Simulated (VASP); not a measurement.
# Li3Eu (Fm-3m) in VASP: further runs

Li3Eu is run at these levels: BLYP+D3(BJ), PBEsol+D3(BJ), PBEsol; tasks: single point, relaxation of cell and atoms.

Everything below comes from runs of VASP 6.6.1. Logs are shortened: lines on timing, memory, paths and dates and some standing lists are left out, and cuts for length are marked.

## 1. The cell of the first run

Symmetry: Fm-3m, No. 225, cubic system. Conventional cell: a = 7.198 Å, b = 7.198 Å, c = 7.198 Å, α = 90.00°, β = 90.00°, γ = 90.00°. Within 4.1 Å of Li (site symmetry -43m) lie 10 Li at 3.12 to 3.60 Å and 4 Eu at 3.12 Å. Li (site symmetry m-3m) has 8 Li at 3.12 Å and 6 Eu at 3.60 Å within 4.1 Å. Within 4.1 Å of Eu (site symmetry m-3m) lie 14 Li at 3.12 to 3.60 Å.

## 2. Single point, BLYP+D3(BJ), collinear spin, ferromagnetic start

Input file INCAR:

```
  AGGAC = 1.0
  AGGAX = 1.0
  ALDAC = 0.0
  ALDAX = 1.0
  ALGO = Normal
  EDIFF = 1E-6
  ENCUT = 520
  GGA = B5
  ISIF = 2
  ISMEAR = 0
  ISPIN = 2
  IVDW = 12
  LASPH = True
  LCHARG = False
  LMAXMIX = 6
  LORBIT = 11
  LREAL = False
  LWAVE = False
  MAGMOM = 0 0 0 7
  NBANDS = 25
  NELM = 150
  PREC = Accurate
  SIGMA = 0.1
  VDW_A1 = 0.4298
  VDW_A2 = 4.2359
  VDW_S6 = 1.0
  VDW_S8 = 2.6996
```

Input file KPOINTS:

```
k-points
0
Gamma
  6 6 6
```

Input file POSCAR:

```
Li3Eu
1.0
    0.0000000000      3.5991535998      3.5991535998
    3.5991535998      0.0000000000      3.5991535998
    3.5991535998      3.5991535998      0.0000000000
Li Eu
3 1
Direct
    0.2500000000      0.2500000000      0.2500000000
    0.7500000000      0.7500000000      0.7500000000
    0.5000000000      0.5000000000      0.5000000000
    0.0000000000      0.0000000000      0.0000000000
```

Potentials or basis: VASP PAW PBE potentials, release 64 (Li_sv, Eu).

Command:

```sh
$ cat potpaw_PBE.64/Li_sv/POTCAR potpaw_PBE.64/Eu/POTCAR > POTCAR
$ mpirun -np 1 vasp_std > vasp.out
```

OUTCAR:

```text
EDIFF = 1E-6
   ENCUT = 520
   GGA = B5
   ISIF = 2
   ISMEAR = 0
   ISPIN = 2
   IVDW = 12
   LASPH = True
   LORBIT = 11
   LREAL = False
   NELM = 150
   PREC = Accurate
 IVDW          = 12

 ion  position               nearest neighbor table
   1  0.250  0.250  0.250-
   2  0.750  0.750  0.750-
   3  0.500  0.500  0.500-
   4  0.000  0.000  0.000-

  LATTYP: Found a face centered cubic cell.
 ALAT       =     7.1983071996

  Lattice vectors:

 A1 = (   0.0000000000,   3.5991535998,   3.5991535998)
 A2 = (   3.5991535998,   0.0000000000,   3.5991535998)
 A3 = (   3.5991535998,   3.5991535998,   0.0000000000)

Analysis of symmetry for initial positions (statically):
=====================================================================
 Subroutine PRICEL returns:
 Original cell was already a primitive cell.

 Routine SETGRP: Setting up the symmetry group for a
 face centered cubic supercell.

 Subroutine GETGRP returns: Found 48 space group operations
 (whereof 48 operations were pure point group operations)
 out of a pool of 48 trial point group operations.

The static configuration has the point symmetry O_h .

Analysis of symmetry for dynamics (positions and initial velocities):
=====================================================================
 Subroutine PRICEL returns:
 Original cell was already a primitive cell.

 Routine SETGRP: Setting up the symmetry group for a
 face centered cubic supercell.

 Subroutine GETGRP returns: Found 48 space group operations
 (whereof 48 operations were pure point group operations)
 out of a pool of 48 trial point group operations.

The dynamic configuration has the point symmetry O_h .

Analysis of structural, dynamic, and magnetic symmetry:
=====================================================================
 Subroutine PRICEL returns:
 Original cell was already a primitive cell.

 Routine SETGRP: Setting up the symmetry group for a
 face centered cubic supercell.

 Subroutine GETGRP returns: Found 48 space group operations
 (whereof 48 operations were pure point group operations)
 out of a pool of 48 trial point group operations.

The overall configuration has the point symmetry O_h .

 Subroutine INISYM returns: Found 48 space group operations
 (whereof 48 operations are pure point group operations),
 and found     1 'primitive' translations

----------------------------------------------------------------------------------------

                                     Primitive cell

  volume of cell :      93.2462

  direct lattice vectors                    reciprocal lattice vectors
     0.000000000  3.599153600  3.599153600    -0.138921551  0.138921551  0.138921551
     3.599153600  0.000000000  3.599153600     0.138921551 -0.138921551  0.138921551
     3.599153600  3.599153600  0.000000000     0.138921551  0.138921551 -0.138921551

  length of vectors
     5.089971834  5.089971834  5.089971834     0.240619184  0.240619184  0.240619184

  position of ions in fractional coordinates (direct lattice)
     0.250000000  0.250000000  0.250000000
     0.750000000  0.750000000  0.750000000
     0.500000000  0.500000000  0.500000000
     0.000000000  0.000000000  0.000000000

  ion indices of the primitive-cell ions
   primitive index   ion index
                 1           1
                 2           2
                 3           3
                 4           4

----------------------------------------------------------------------------------------

 KPOINTS: k-points

Automatic generation of k-mesh.
 Grid dimensions read from file:
 generate k-points for:    6    6    6

 Generating k-lattice:

  Cartesian coordinates                     Fractional coordinates (reciprocal lattice)
    -0.023153592  0.023153592  0.023153592     0.166666667  0.000000000  0.000000000
     0.023153592 -0.023153592  0.023153592     0.000000000  0.166666667  0.000000000
     0.023153592  0.023153592 -0.023153592     0.000000000  0.000000000  0.166666667

  Length of vectors
     0.040103197  0.040103197  0.040103197

  Shift w.r.t. Gamma in fractional coordinates (k-lattice)
     0.000000000  0.000000000  0.000000000

 Subroutine IBZKPT returns following result:
 ===========================================

 Found     16 irreducible k-points:

 Following reciprocal coordinates:
            Coordinates               Weight
  0.000000  0.000000  0.000000      1.000000
  0.166667  0.000000  0.000000      8.000000
  0.333333  0.000000  0.000000      8.000000
  0.500000  0.000000  0.000000      4.000000
  0.166667  0.166667  0.000000      6.000000
  0.333333  0.166667  0.000000     24.000000
[... 8 lines left out ...]
 -0.333333  0.333333  0.166667     24.000000
 -0.333333  0.500000  0.166667     12.000000
   k-points           NKPTS =     16   k-points in BZ     NKDIM =     16   number of bands    NBANDS=     25
   number of dos      NEDOS =    301   number of ions     NIONS =      4
   total plane-waves  NPLWV =  64000
   dimension x,y,z NGX =    40 NGY =   40 NGZ =   40
   dimension x,y,z NGXF=    80 NGYF=   80 NGZF=   80
   ions per type =               3   1
   NGX,Y,Z   is equivalent  to a cutoff of  13.06, 13.06, 13.06 a.u.
   NGXF,Y,Z  is equivalent  to a cutoff of  26.13, 26.13, 26.13 a.u.
 SYSTEM =  unknown system
   PREC   = accura    normal or accurate (medium, high low for compatibility)
   ISTART =      0    job   : 0-new  1-cont  2-samecut
   ICHARG =      2    charge: 1-file 2-atom 10-const
   ISPIN  =      2    spin polarized calculation?
   LNONCOLLINEAR =      F non collinear calculations
   LSORBIT =      F    spin-orbit coupling
   LASPH  =      T    aspherical Exc in radial PAW
   ENCUT  =  520.0 eV  38.22 Ry    6.18 a.u.   9.46  9.46  9.46*2*pi/ulx,y,z
   NELM   =    150;   NELMIN=  2; NELMDL= -5     # of ELM steps
   EDIFF  = 0.1E-05   stopping-criterion for ELM
   LREAL  =      F    real-space projection
   EDIFFG = 0.1E-04   stopping-criterion for IOM
   NSW    =      0    number of steps for IOM
   IBRION =     -1    ionic relax: 0-MD 1-quasi-New 2-CG
   NFREE  =      0    steps in history (QN), initial steepest desc. (CG)
   ISIF   =      2    stress and relaxation
   ISYM   =      2    0-nonsym 1-usesym 2-fastsym
   POTIM  = 0.5000    time-step for ionic-motion
   TEBEG  =    0.0;   TEEND  =   0.0 temperature during run
   PSTRESS=    0.0 pullay stress
   NELECT =      26.0000    total number of electrons
   NUPDOWN=      -1.0000    fix difference up-down
   EMIN   =  10.00;   EMAX   =-10.00  energy-range for DOS
   EFERMI =   0.00;   METHOD = LEGACY
   ISMEAR =     0;   SIGMA  =   0.10  broadening in eV -4-tet -1-fermi 0-gaus
   EFERMI_NEDOS =   21; number of points for ismear=-14 and -15
   IALGO  =     38    algorithm
   IMIX   =      4    mixing-type and parameters
     AMIX     =   0.40;   BMIX     =  1.00
     AMIX_MAG =   1.60;   BMIX_MAG =  1.00
  volume/ion in A,a.u.               =      23.31       157.31
  Fermi-wavevector in a.u.,A,eV,Ry     =   1.069520  2.021100 15.563337  1.143873
  Thomas-Fermi vector in A             =   2.205202
   LORBIT       =     11    0 simple, 1 ext, 2 COOP (PROOUT), +10 PAW based schemes
   GGA     = B5    functional components
   LHFCALC =     F    Hartree Fock is set to
   AEXX    =    0.0000 exact exchange contribution
   IVDW    =    12    specifies the selected vdW correction
   LEPSILON=     F    determine dielectric tensor
   LRPA    =     F    only Hartree local field effects (RPA)
 spin polarized calculation
 Gauss-broadening in eV      SIGMA  =   0.10
  energy-cutoff  :      520.00
  volume of cell :       93.25
 maximum number of plane-waves:      2565
 NGX is ok and might be reduce to    40
   NGX = 19   NGY = 19   NGZ = 19

 number of electron      25.9999987 magnetization       7.6270892

 Free energy of the ion-electron system (eV)
  ---------------------------------------------------
  ext. energy  EPLUGINS =         0.00000000
  ---------------------------------------------------
  free energy    TOTEN  =       -14.52261962 eV

  energy without entropy =      -14.50233991  energy(sigma->0) =      -14.51247976

 E-fermi :   1.9362     XC(G=0):  -7.6553

 val. band max:        1.9162391405   @ k =   0.5000   0.3333   0.0000
 cond. band min:       1.9516237999   @ k =   0.5000   0.0000   0.0000
 fundamental gap:      0.0353846594
 Fermi energy:         1.9361765480

 spin component 1

 k-point     1 :       0.0000    0.0000    0.0000
  band No.  band energies     occupation
      1     -45.1859      1.00000
      2     -45.1832      1.00000
      3     -44.7816      1.00000
      4     -39.3957      1.00000
      5     -18.3309      1.00000
      6     -18.3309      1.00000
[... 17 lines left out ...]
     24       8.4716      0.00000
     25       8.4727      0.00000
[... 396 lines left out ...]
      2     -45.1842      1.00000
      3     -44.7817      1.00000
      4     -39.3953      1.00000
      5     -18.3532      1.00000
      6     -18.3468      1.00000
[... 17 lines left out ...]
     24       8.8271      0.00000
     25       9.3939      0.00000
 Fermi energy:         1.9361765480

 spin component 2

 k-point     1 :       0.0000    0.0000    0.0000
  band No.  band energies     occupation
      1     -45.1540      1.00000
      2     -45.1514      1.00000
      3     -44.7824      1.00000
      4     -36.4439      1.00000
      5     -16.1690      1.00000
      6     -16.1690      1.00000
[... 17 lines left out ...]
     24       9.0136      0.00000
     25       9.0826      0.00000
[... 397 lines left out ...]
      3     -44.7824      1.00000
      4     -36.4431      1.00000
      5     -16.2014      1.00000
      6     -16.1919      1.00000
[... 17 lines left out ...]
     24       9.5417      0.00000
     25       9.9911      0.00000

------------------------ aborting loop because EDIFF is reached ----------------------------------------

 Edisp (eV)   -2.07085

 E8    (eV) :    -1.5766

  FORCE on cell =-STRESS in cart. coord.  units (eV):
  Direction    XX          YY          ZZ          XY          YZ          ZX
  --------------------------------------------------------------------------------------
  -------------------------------------------------------------------------------------
  Total      -0.09521    -0.09521    -0.09521    -0.00000    -0.00000     0.00000
  in kB      -1.63592    -1.63592    -1.63592    -0.00000    -0.00000     0.00000
  external pressure =       -1.64 kB  Pullay stress =        0.00 kB

 VOLUME and BASIS-vectors are now :
 -----------------------------------------------------------------------------
  energy-cutoff  :      520.00
  volume of cell :       93.25
      direct lattice vectors                 reciprocal lattice vectors
     0.000000000  3.599153600  3.599153600    -0.138921551  0.138921551  0.138921551
     3.599153600  0.000000000  3.599153600     0.138921551 -0.138921551  0.138921551
     3.599153600  3.599153600  0.000000000     0.138921551  0.138921551 -0.138921551

 POSITION                                       TOTAL-FORCE (eV/Angst)
 -----------------------------------------------------------------------------------
      1.79958      1.79958      1.79958         0.000000      0.000000      0.000000
      5.39873      5.39873      5.39873        -0.000000     -0.000000     -0.000000
      3.59915      3.59915      3.59915         0.000000     -0.000000     -0.000000
      0.00000      0.00000      0.00000         0.000000     -0.000000     -0.000000
 -----------------------------------------------------------------------------------
    total drift:                               -0.000000      0.000000      0.000000

  FREE ENERGIE OF THE ION-ELECTRON SYSTEM (eV)
  ---------------------------------------------------
  free  energy   TOTEN  =       -16.5934673744 eV

  energy  without entropy=      -16.5731876660  energy(sigma->0) =      -16.58332752

 total charge

# of ion       s       p       d       f       tot
--------------------------------------------------
    1        2.048   0.053   0.000   0.000   2.101
    2        2.048   0.053   0.000   0.000   2.101
    3        2.039   0.048   0.000   0.000   2.087
    4        2.072   5.715   0.324   6.653  14.764
--------------------------------------------------
tot          8.208   5.868   0.324   6.653  21.053

 magnetization (x)

# of ion       s       p       d       f       tot
--------------------------------------------------
    1        0.007   0.011   0.000   0.000   0.019
    2        0.007   0.011   0.000   0.000   0.019
    3       -0.002   0.007   0.000   0.000   0.005
    4       -0.004  -0.090   0.158   6.650   6.714
--------------------------------------------------
tot          0.009  -0.060   0.158   6.650   6.756
```

Run time: 1.9 min. Hardware: 1 thread of Intel Xeon 6975P-C (Granite Rapids), shared host; peak memory 0.31 GiB.

What came out:

| Item | Value |
| --- | --- |
| Free energy | -16.5935 eV |
| Net moment | 7.63 μB per cell |
| Site moments | Li +0.02, +0.01 (each value once); Eu +6.71 μB |
| Valence electrons inside the program's atomic spheres | Li 2.10, 2.09 (each value once); Eu 14.76 |
| Dispersion energy per atom | -0.518 eV |

Levels at points of the mesh, in eV from the Fermi level:
Spin up:
| k point | band 14 | band 15 | band 16 | band 17 | band 18 | band 19 | band 20 | band 21 |
| --- | --- | --- | --- | --- | --- | --- | --- | --- |
| (0.00, 0.00, 0.00) | -0.28 | -0.28 | 0.09 | 0.09 | 0.09 | 1.93 | 1.93 | 3.62 |
| (0.50, 0.00, 0.00) | -0.32 | -0.32 | -0.28 | 0.02 | 0.02 | 2.19 | 2.44 | 2.44 |
| (0.50, 0.50, 0.00) | -0.33 | -0.32 | -0.30 | -0.14 | 0.73 | 0.73 | 1.74 | 2.48 |
Spin down:
```tsv
k point	band 6	band 7	band 8	band 9	band 10	band 11	band 12	band 13
(0.00, 0.00, 0.00)	-18.11	-18.11	-3.53	0.66	0.66	0.66	2.69	2.69
(0.50, 0.00, 0.00)	-18.11	-18.11	-1.97	-1.09	0.49	0.49	3.01	3.25
(0.50, 0.50, 0.00)	-18.12	-18.12	-1.62	-0.39	0.42	0.89	0.89	2.38
```

Caveat: the cutoff is under 1.25 times the usual one of these potentials, so pressure, stress and relaxed cells hold a basis-set (Pulay) error; the PAW data sets were made with another functional, which shifts forces and pressure a little; spin-orbit coupling is left out, which moves the levels of the heavy elements; semilocal functionals describe open f shells poorly, which spoils levels, moments and volumes.

## 3. Single point, PBEsol+D3(BJ), collinear spin, ferromagnetic start

This run uses another cell than the first one, of 24.71 Å³/atom.

Input file INCAR:

```
PREC = Accurate
ENCUT = 520
EDIFF = 1E-6
ISMEAR = 0
SIGMA = 0.1
LREAL = False
LASPH = True
NELM = 150
ALGO = Normal
ISIF = 2
LWAVE = False
LCHARG = False
ISPIN = 2
MAGMOM = 0 0 0 7
LORBIT = 11
LMAXMIX = 6
GGA = PS
IVDW = 12
NBANDS = 25
```

Input file KPOINTS:

```
Automatic mesh
0
Gamma
  6 6 6
```

Input file POSCAR:

```
Li3Eu
1.0
    0.0000000000      3.6697570102      3.6697570102
    3.6697570102      0.0000000000      3.6697570102
    3.6697570102      3.6697570102      0.0000000000
Li Eu
3 1
Direct
    0.2500000000      0.2500000000      0.2500000000
    0.7500000000      0.7500000000      0.7500000000
    0.5000000000      0.5000000000      0.5000000000
    0.0000000000      0.0000000000      0.0000000000
```

Potentials or basis: VASP PAW PBE potentials, release 64 (Li_sv, Eu).

Command:

```sh
$ cat potpaw_PBE.64/Li_sv/POTCAR potpaw_PBE.64/Eu/POTCAR > POTCAR
$ mpirun -np 1 vasp_std > vasp.out
```

OUTCAR:

```text
PREC = Accurate
   ENCUT = 520
   EDIFF = 1E-6
   ISMEAR = 0
   LREAL = False
   LASPH = True
   NELM = 150
   ISIF = 2
   ISPIN = 2
   LORBIT = 11
   GGA = PS
   IVDW = 12
 IVDW          = 12

 ion  position               nearest neighbor table
   1  0.250  0.250  0.250-
   2  0.750  0.750  0.750-
   3  0.500  0.500  0.500-
   4  0.000  0.000  0.000-

  LATTYP: Found a face centered cubic cell.
 ALAT       =     7.3395140204

[... 1116 lines left out ...]
      direct lattice vectors                 reciprocal lattice vectors
     0.000000000  3.669757010  3.669757010    -0.136248803  0.136248803  0.136248803
     3.669757010  0.000000000  3.669757010     0.136248803 -0.136248803  0.136248803
     3.669757010  3.669757010  0.000000000     0.136248803  0.136248803 -0.136248803

 POSITION                                       TOTAL-FORCE (eV/Angst)
 -----------------------------------------------------------------------------------
      1.83488      1.83488      1.83488        -0.000000     -0.000000      0.000000
      5.50464      5.50464      5.50464         0.000000      0.000000     -0.000000
      3.66976      3.66976      3.66976        -0.000000     -0.000000      0.000000
      0.00000      0.00000      0.00000        -0.000000     -0.000000      0.000000
 -----------------------------------------------------------------------------------
    total drift:                               -0.000000      0.000000      0.000000

  FREE ENERGIE OF THE ION-ELECTRON SYSTEM (eV)
  ---------------------------------------------------
  free  energy   TOTEN  =       -17.8486527145 eV

  energy  without entropy=      -17.8261848370  energy(sigma->0) =      -17.83741878

 total charge

# of ion       s       p       d       f       tot
--------------------------------------------------
    1        2.040   0.050   0.000   0.000   2.090
    2        2.040   0.050   0.000   0.000   2.090
    3        2.033   0.044   0.000   0.000   2.077
    4        2.067   5.705   0.290   6.657  14.720
--------------------------------------------------
tot          8.181   5.850   0.290   6.657  20.978

 magnetization (x)

# of ion       s       p       d       f       tot
--------------------------------------------------
    1        0.009   0.014   0.000   0.000   0.022
    2        0.009   0.014   0.000   0.000   0.022
    3       -0.001   0.010   0.000   0.000   0.009
    4       -0.002  -0.086   0.165   6.654   6.731
--------------------------------------------------
tot          0.014  -0.049   0.165   6.654   6.785
```

Wall time 74 s (1 thread of Intel Xeon 6975P-C (Granite Rapids), shared host); peak memory 0.31 GiB.

What came out:

- Free energy: -17.8487 eV
- Net moment: 7.85 μB per cell
- Site moments: Li +0.02, +0.01 (each value once); Eu +6.73 μB
- Valence electrons inside the program's atomic spheres: Li 2.09, 2.08 (each value once); Eu 14.72
- Dispersion energy per atom: -0.203 eV

Levels at points of the mesh, in eV from the Fermi level:
Spin up:
| k point | band 13 | band 14 | band 15 | band 16 | band 17 | band 18 | band 19 | band 20 | band 21 | band 22 |
| --- | --- | --- | --- | --- | --- | --- | --- | --- | --- | --- |
| (0.00, 0.00, 0.00) | -0.30 | -0.30 | -0.30 | 0.06 | 0.06 | 0.06 | 1.83 | 1.83 | 3.38 | 3.38 |
| (0.50, 0.00, 0.00) | -0.34 | -0.32 | -0.32 | -0.30 | -0.02 | -0.02 | 2.02 | 2.32 | 2.32 | 2.96 |
| (0.50, 0.50, 0.00) | -0.33 | -0.33 | -0.33 | -0.31 | -0.22 | 0.55 | 0.55 | 1.47 | 2.38 | 2.38 |
Spin down:
| k point | band 7 | band 8 | band 9 | band 10 | band 11 | band 12 |
| --- | --- | --- | --- | --- | --- | --- |
| (0.00, 0.00, 0.00) | -18.05 | -3.45 | 0.80 | 0.80 | 0.80 | 2.74 |
| (0.50, 0.00, 0.00) | -18.06 | -1.90 | -1.10 | 0.61 | 0.61 | 2.99 |
| (0.50, 0.50, 0.00) | -18.07 | -1.52 | -0.43 | 0.50 | 0.89 | 0.89 |

Caveat: the cutoff is under 1.25 times the usual one of these potentials, so pressure, stress and relaxed cells hold a basis-set (Pulay) error; the PAW data sets were made with another functional, which shifts forces and pressure a little; spin-orbit coupling is left out, which moves the levels of the heavy elements; semilocal functionals describe open f shells poorly, which spoils levels, moments and volumes.

(Continued in part 2 of 2.)
